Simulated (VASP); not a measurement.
# Ag3Au2 in VASP: work function with PBE

Aim: the work function of Ag3Au2 with PBE.

Program: VASP 6.6.1. These are calculated values, not measurements. Logs are shortened: lines on timing, memory, paths and dates and some standing lists are left out, and cuts for length are marked.

## (1) The undisturbed slab

The cell holds a slab with vacuum, 5 atoms: a = 2.915 Å, b = 2.915 Å, c = 24.461 Å, α = 90.00°, β = 90.00°, γ = 120.00°.

## (2) Work function, PBE (the (0 0 1) slab of AgAu, cut from the database cell, not relaxed)

INCAR

```
PREC     = Accurate       # precision mode
ENCUT    = 520            # plane-wave cutoff, eV
EDIFF    = 1E-6           # SCF threshold, eV
ISMEAR   = 0              # smearing method
SIGMA    = 0.05           # smearing width, eV
LREAL    = False          # projectors in reciprocal space
LASPH    = True           # aspherical terms in the spheres
NELM     = 100            # most SCF steps
ALGO     = Normal         # electronic algorithm
ISIF     = 2              # what is computed and relaxed
LWAVE    = False          # write WAVECAR
LCHARG   = True           # write CHGCAR
LDIPOL   = True         
IDIPOL   = 3            
DIPOL    = 0.5 0.5 0.500
GGA      = PE             # functional
LELF     = True           # ELF
LVHAR    = True         
LVACPOTAV= True
```

KPOINTS

```
regular mesh
0
Gamma
  10 10 1
```

POSCAR

```
Ag3Au2
1.0
    2.9151757342      0.0000000000      0.0000000000
   -1.4575878671      2.5246162423      0.0000000000
    0.0000000000      0.0000000000     24.4612821566
Ag Au
3 2
Direct
    0.6666666667      0.3333333333      0.3066069862
    0.3333333334      0.6666666667      0.5000000000
    0.0000000000      0.0000000000      0.6933930138
    0.0000000000      0.0000000000      0.4033034931
    0.6666666667      0.3333333333      0.5966965069
```

Potentials or basis: VASP PAW PBE potentials, release 64 (Ag, Au).

Run with:

```bash
$ cat potpaw_PBE.64/Ag/POTCAR potpaw_PBE.64/Au/POTCAR > POTCAR
$ mpirun -np 1 vasp_std > vasp.out
```

OUTCAR:

```text
PREC = Accurate
   ENCUT = 520
   EDIFF = 1E-6
   ISMEAR = 0
   LREAL = False
   LASPH = True
   NELM = 100
   ISIF = 2
   GGA = PE

 ion  position               nearest neighbor table
   1  0.667  0.333  0.307-   4 2.90   4 2.90   4 2.90
   2  0.333  0.667  0.500-   5 2.90   4 2.90   4 2.90   4 2.90   5 2.90   5 2.90
   3  0.000  0.000  0.693-   5 2.90   5 2.90   5 2.90
   4  0.000  0.000  0.403-   1 2.90   2 2.90   1 2.90   2 2.90   1 2.90   2 2.90
   5  0.667  0.333  0.597-   2 2.90   3 2.90   3 2.90   3 2.90   2 2.90   2 2.90

  LATTYP: Found a hexagonal cell.
 ALAT       =     2.9151757342
 C/A-ratio  =     8.3910146032

  Lattice vectors:

 A1 = (   2.9151757342,   0.0000000000,   0.0000000000)
 A2 = (  -1.4575878671,   2.5246162423,   0.0000000000)
 A3 = (   0.0000000000,   0.0000000000,  24.4612821566)

Analysis of symmetry for initial positions (statically):
=====================================================================
 Subroutine PRICEL returns:
 Original cell was already a primitive cell.

 Routine SETGRP: Setting up the symmetry group for a
 hexagonal supercell.

 Subroutine GETGRP returns: Found 12 space group operations
 (whereof  6 operations were pure point group operations)
 out of a pool of 24 trial point group operations.

The static configuration has the point symmetry C_3v.
 The point group associated with its full space group is D_3d.

Analysis of symmetry for dynamics (positions and initial velocities):
=====================================================================
 Subroutine PRICEL returns:
 Original cell was already a primitive cell.

 Routine SETGRP: Setting up the symmetry group for a
 hexagonal supercell.

 Subroutine GETGRP returns: Found 12 space group operations
 (whereof  6 operations were pure point group operations)
 out of a pool of 24 trial point group operations.

The dynamic configuration has the point symmetry C_3v.
 The point group associated with its full space group is D_3d.

 Subroutine INISYM returns: Found 12 space group operations
 (whereof  6 operations are pure point group operations),
 and found     1 'primitive' translations

----------------------------------------------------------------------------------------

                                     Primitive cell

  volume of cell :     180.0277

  direct lattice vectors                    reciprocal lattice vectors
     2.915175734  0.000000000  0.000000000     0.343032493  0.198049902  0.000000000
    -1.457587867  2.524616242  0.000000000     0.000000000  0.396099804  0.000000000
     0.000000000  0.000000000 24.461282157     0.000000000  0.000000000  0.040880931

  length of vectors
     2.915175734  2.915175734 24.461282157     0.396099804  0.396099804  0.040880931

  position of ions in fractional coordinates (direct lattice)
     0.666666667  0.333333333  0.306606986
     0.333333333  0.666666667  0.500000000
     0.000000000  0.000000000  0.693393014
     0.000000000  0.000000000  0.403303493
     0.666666667  0.333333333  0.596696507

  ion indices of the primitive-cell ions
   primitive index   ion index
                 1           1
                 2           2
                 3           3
                 4           4
                 5           5

----------------------------------------------------------------------------------------

 KPOINTS: regular mesh

Automatic generation of k-mesh.
 Grid dimensions read from file:
 generate k-points for:   10   10    1

 Generating k-lattice:

  Cartesian coordinates                     Fractional coordinates (reciprocal lattice)
     0.034303249  0.019804990  0.000000000     0.100000000 -0.000000000  0.000000000
     0.000000000  0.039609980  0.000000000     0.000000000  0.100000000  0.000000000
     0.000000000  0.000000000  0.040880931     0.000000000  0.000000000  1.000000000

  Length of vectors
     0.039609980  0.039609980  0.040880931

  Shift w.r.t. Gamma in fractional coordinates (k-lattice)
     0.000000000  0.000000000  0.000000000

 Subroutine IBZKPT returns following result:
 ===========================================

 Found     14 irreducible k-points:

 Following reciprocal coordinates:
            Coordinates               Weight
  0.000000  0.000000  0.000000      1.000000
  0.100000  0.000000  0.000000      6.000000
  0.200000  0.000000  0.000000      6.000000
  0.300000 -0.000000  0.000000      6.000000
  0.400000  0.000000  0.000000      6.000000
  0.500000 -0.000000  0.000000      3.000000
  0.100000  0.100000  0.000000      6.000000
  0.200000  0.100000  0.000000     12.000000
  0.300000  0.100000  0.000000     12.000000
  0.400000  0.100000  0.000000     12.000000
  0.200000  0.200000  0.000000      6.000000
  0.300000  0.200000  0.000000     12.000000
  0.400000  0.200000  0.000000      6.000000
  0.300000  0.300000  0.000000      6.000000
   k-points           NKPTS =     14   k-points in BZ     NKDIM =     14   number of bands    NBANDS=     33
   number of dos      NEDOS =    301   number of ions     NIONS =      5
   total plane-waves  NPLWV = 110592
   dimension x,y,z NGX =    24 NGY =   24 NGZ =  192
   dimension x,y,z NGXF=    48 NGYF=   48 NGZF=  384
   ions per type =               3   2
   NGX,Y,Z   is equivalent  to a cutoff of  13.69, 13.69, 13.05 a.u.
   NGXF,Y,Z  is equivalent  to a cutoff of  27.37, 27.37, 26.10 a.u.
 SYSTEM =  unknown system
   PREC   = accura    normal or accurate (medium, high low for compatibility)
   ISTART =      0    job   : 0-new  1-cont  2-samecut
   ICHARG =      2    charge: 1-file 2-atom 10-const
   ISPIN  =      1    spin polarized calculation?
   LNONCOLLINEAR =      F non collinear calculations
   LSORBIT =      F    spin-orbit coupling
   LASPH  =      T    aspherical Exc in radial PAW
   ENCUT  =  520.0 eV  38.22 Ry    6.18 a.u.   5.42  5.42 45.48*2*pi/ulx,y,z
   NELM   =    100;   NELMIN=  2; NELMDL= -5     # of ELM steps
   EDIFF  = 0.1E-05   stopping-criterion for ELM
[... 8 lines left out ...]
   TEBEG  =    0.0;   TEEND  =   0.0 temperature during run
   PSTRESS=    0.0 pullay stress
   NELECT =      55.0000    total number of electrons
   NUPDOWN=      -1.0000    fix difference up-down
   EMIN   =  10.00;   EMAX   =-10.00  energy-range for DOS
[... 5 lines left out ...]
     AMIX     =   0.40;   BMIX     =  1.00
     AMIX_MAG =   1.60;   BMIX_MAG =  1.00
  volume/ion in A,a.u.               =      36.01       242.98
  Fermi-wavevector in a.u.,A,eV,Ry     =   1.102595  2.083602 16.540812  1.215715
  Thomas-Fermi vector in A             =   2.239040
   LORBIT       =      0    0 simple, 1 ext, 2 COOP (PROOUT), +10 PAW based schemes
   GGA     = PE    functional components
[... 5 lines left out ...]
 non-spin polarized calculation
 Gauss-broadening in eV      SIGMA  =   0.05
  energy-cutoff  :      520.00
  volume of cell :      180.03
 maximum number of plane-waves:      4927
 NGX is ok and might be reduce to    24
   NGX = 11   NGY = 11   NGZ = 91

 number of electron      55.0000002 magnetization

 dipolmoment           0.000000      0.000000     -0.000000 electrons x Angstroem

 Free energy of the ion-electron system (eV)
  ---------------------------------------------------
  ext. energy  EPLUGINS =         0.00000000
  ---------------------------------------------------
  free energy    TOTEN  =       -13.97540834 eV

  energy without entropy =      -13.97305166  energy(sigma->0) =      -13.97423000

 E-fermi :   1.6327     XC(G=0):  -6.6282

 val. band max:        1.5891759330   @ k =   0.5000  -0.0000   0.0000
 cond. band min:       1.6399650209   @ k =   0.4000   0.0000   0.0000
 fundamental gap:      0.0507890880
 Fermi energy:         1.6327246892

 k-point     1 :       0.0000    0.0000    0.0000
  band No.  band energies     occupation
      1      -6.7941      2.00000
      2      -6.2903      2.00000
      3      -4.6651      2.00000
      4      -4.3580      2.00000
      5      -4.2637      2.00000
      6      -2.8669      2.00000
[... 25 lines left out ...]
     32       5.7835      0.00000
     33       6.2972      0.00000

 k-point     2 :       0.1000    0.0000    0.0000
  band No.  band energies     occupation
      1      -6.5023      2.00000
      2      -6.0018      2.00000
      3      -4.4701      2.00000
      4      -4.1636      2.00000
      5      -4.0442      2.00000
      6      -3.0702      2.00000
[... 25 lines left out ...]
     32       5.9669      0.00000
     33       6.5335      0.00000

 k-point     3 :       0.2000    0.0000    0.0000
  band No.  band energies     occupation
      1      -5.7230      2.00000
      2      -5.2755      2.00000
      3      -4.0882      2.00000
      4      -3.8204      2.00000
      5      -3.6308      2.00000
      6      -3.4580      2.00000
[... 25 lines left out ...]
     32       6.5127      0.00000
     33       7.2436      0.00000

 k-point     4 :       0.3000   -0.0000    0.0000
  band No.  band energies     occupation
      1      -4.9436      2.00000
      2      -4.6911      2.00000
      3      -4.1426      2.00000
      4      -4.0052      2.00000
      5      -3.8139      2.00000
      6      -3.5896      2.00000
[... 25 lines left out ...]
     32       7.4547      0.00000
     33       8.3793      0.00000

 k-point     5 :       0.4000    0.0000    0.0000
  band No.  band energies     occupation
      1      -4.8287      2.00000
      2      -4.5727      2.00000
      3      -4.4012      2.00000
      4      -4.2925      2.00000
      5      -3.9633      2.00000
      6      -3.8739      2.00000
[... 25 lines left out ...]
     32       6.4312      0.00000
     33       7.3357      0.00000

 k-point     6 :       0.5000   -0.0000    0.0000
  band No.  band energies     occupation
      1      -4.8692      2.00000
      2      -4.6051      2.00000
      3      -4.5255      2.00000
      4      -4.3714      2.00000
      5      -4.0654      2.00000
      6      -3.9337      2.00000
[... 25 lines left out ...]
     32       6.1351      0.00000
     33       6.4911      0.00000

 k-point     7 :       0.1000    0.1000    0.0000
  band No.  band energies     occupation
      1      -5.9565      2.00000
      2      -5.4777      2.00000
      3      -4.1383      2.00000
      4      -3.8713      2.00000
      5      -3.6989      2.00000
      6      -3.2806      2.00000
[... 25 lines left out ...]
     32       6.3308      0.00000
     33       7.0082      0.00000

 k-point     8 :       0.2000    0.1000    0.0000
  band No.  band energies     occupation
      1      -5.0771      2.00000
      2      -4.7366      2.00000
      3      -3.8993      2.00000
      4      -3.7549      2.00000
      5      -3.6489      2.00000
      6      -3.4235      2.00000
[... 25 lines left out ...]
     32       7.0788      0.00000
     33       7.9556      0.00000

 k-point     9 :       0.3000    0.1000    0.0000
  band No.  band energies     occupation
      1      -4.6266      2.00000
      2      -4.3757      2.00000
      3      -4.1657      2.00000
      4      -4.0995      2.00000
      5      -3.7898      2.00000
      6      -3.7309      2.00000
[... 25 lines left out ...]
     32       7.7113      0.00000
     33       8.2041      0.00000

 k-point    10 :       0.4000    0.1000    0.0000
  band No.  band energies     occupation
      1      -4.6675      2.00000
      2      -4.4112      2.00000
      3      -4.3778      2.00000
      4      -4.2428      2.00000
      5      -3.9521      2.00000
      6      -3.8354      2.00000
[... 25 lines left out ...]
     32       6.1360      0.00000
     33       6.9872      0.00000

 k-point    11 :       0.2000    0.2000    0.0000
  band No.  band energies     occupation
      1      -4.2906      2.00000
      2      -4.2524      2.00000
      3      -3.8976      2.00000
      4      -3.7496      2.00000
      5      -3.5931      2.00000
      6      -3.5715      2.00000
[... 25 lines left out ...]
     32       8.0705      0.00000
     33       9.0838      0.00000

 k-point    12 :       0.3000    0.2000    0.0000
  band No.  band energies     occupation
      1      -4.2145      2.00000
      2      -4.1408      2.00000
      3      -3.9169      2.00000
      4      -3.8114      2.00000
      5      -3.7790      2.00000
      6      -3.6327      2.00000
[... 25 lines left out ...]
     32       6.8299      0.00000
     33       7.9971      0.00000

 k-point    13 :       0.4000    0.2000    0.0000
  band No.  band energies     occupation
      1      -4.2656      2.00000
      2      -4.1799      2.00000
      3      -3.9278      2.00000
      4      -3.8861      2.00000
      5      -3.8030      2.00000
      6      -3.6403      2.00000
[... 25 lines left out ...]
     32       6.7994      0.00000
     33       6.9938      0.00000

 k-point    14 :       0.3000    0.3000    0.0000
  band No.  band energies     occupation
      1      -3.9929      2.00000
      2      -3.9581      2.00000
      3      -3.7344      2.00000
      4      -3.7042      2.00000
      5      -3.4684      2.00000
      6      -3.4518      2.00000
[... 25 lines left out ...]
     32       6.7086      0.00000
     33       6.9596      0.00000

------------------------ aborting loop because EDIFF is reached ----------------------------------------

  FORCE on cell =-STRESS in cart. coord.  units (eV):
  Direction    XX          YY          ZZ          XY          YZ          ZX
  --------------------------------------------------------------------------------------
  -------------------------------------------------------------------------------------
  Total        0.1241197      0.1241197      1.4242360      0.0000000     -0.0000000      0.0000000
  in kB        1.1046179      1.1046179     12.6751534      0.0000000     -0.0000000      0.0000000
  external PRESSURE =       4.9614631 kB  Pullay stress =       0.0000000 kB

 VOLUME and BASIS-vectors are now :
 -----------------------------------------------------------------------------
  energy-cutoff  :      520.00
  volume of cell :      180.03
      direct lattice vectors                 reciprocal lattice vectors
     2.915175734  0.000000000  0.000000000     0.343032493  0.198049902  0.000000000
    -1.457587867  2.524616242  0.000000000     0.000000000  0.396099804  0.000000000
     0.000000000  0.000000000 24.461282157     0.000000000  0.000000000  0.040880931

 POSITION                                       TOTAL-FORCE (eV/Angst)
 -----------------------------------------------------------------------------------
      1.45759      0.84154      7.50000         0.000000     -0.000000     -0.228519
      0.00000      1.68308     12.23064         0.000000      0.000000      0.000000
      0.00000      0.00000     16.96128         0.000000      0.000000      0.228519
      0.00000      0.00000      9.86532         0.000000      0.000000      0.143790
      1.45759      0.84154     14.59596        -0.000000     -0.000000     -0.143790
 -----------------------------------------------------------------------------------
    total drift:                               -0.000000      0.000000     -0.000000

  FREE ENERGIE OF THE ION-ELECTRON SYSTEM (eV)
  ---------------------------------------------------
  free  energy   TOTEN  =       -13.9754083446 eV

  energy  without entropy=      -13.9730516637  energy(sigma->0) =      -13.97423000

 vacuum level on the upper side and lower side of the slab         6.373         6.373
```

Run time: 98 s. Hardware: 1 thread of Intel Xeon Platinum 8559C (Emerald Rapids), shared host; peak memory 0.33 GiB.

Results:

```yaml
Free_energy: -13.9754 eV
Largest_force: 0.229 eV/Å
Band_gap_on_the_k_mesh: none (metal or under the smearing width)
Work_function_of_the_upper_face: 4.74 eV
Work_function_of_the_lower_face: 4.74 eV
```

Forces in eV/Å, atoms in the order of the input:
```
Ag   0.000  0.000 -0.229
Ag   0.000  0.000  0.000
Ag   0.000  0.000  0.229
Au   0.000  0.000  0.144
Au   0.000  0.000 -0.144
```

The run has no spin-orbit coupling, so splittings on Au are missing.
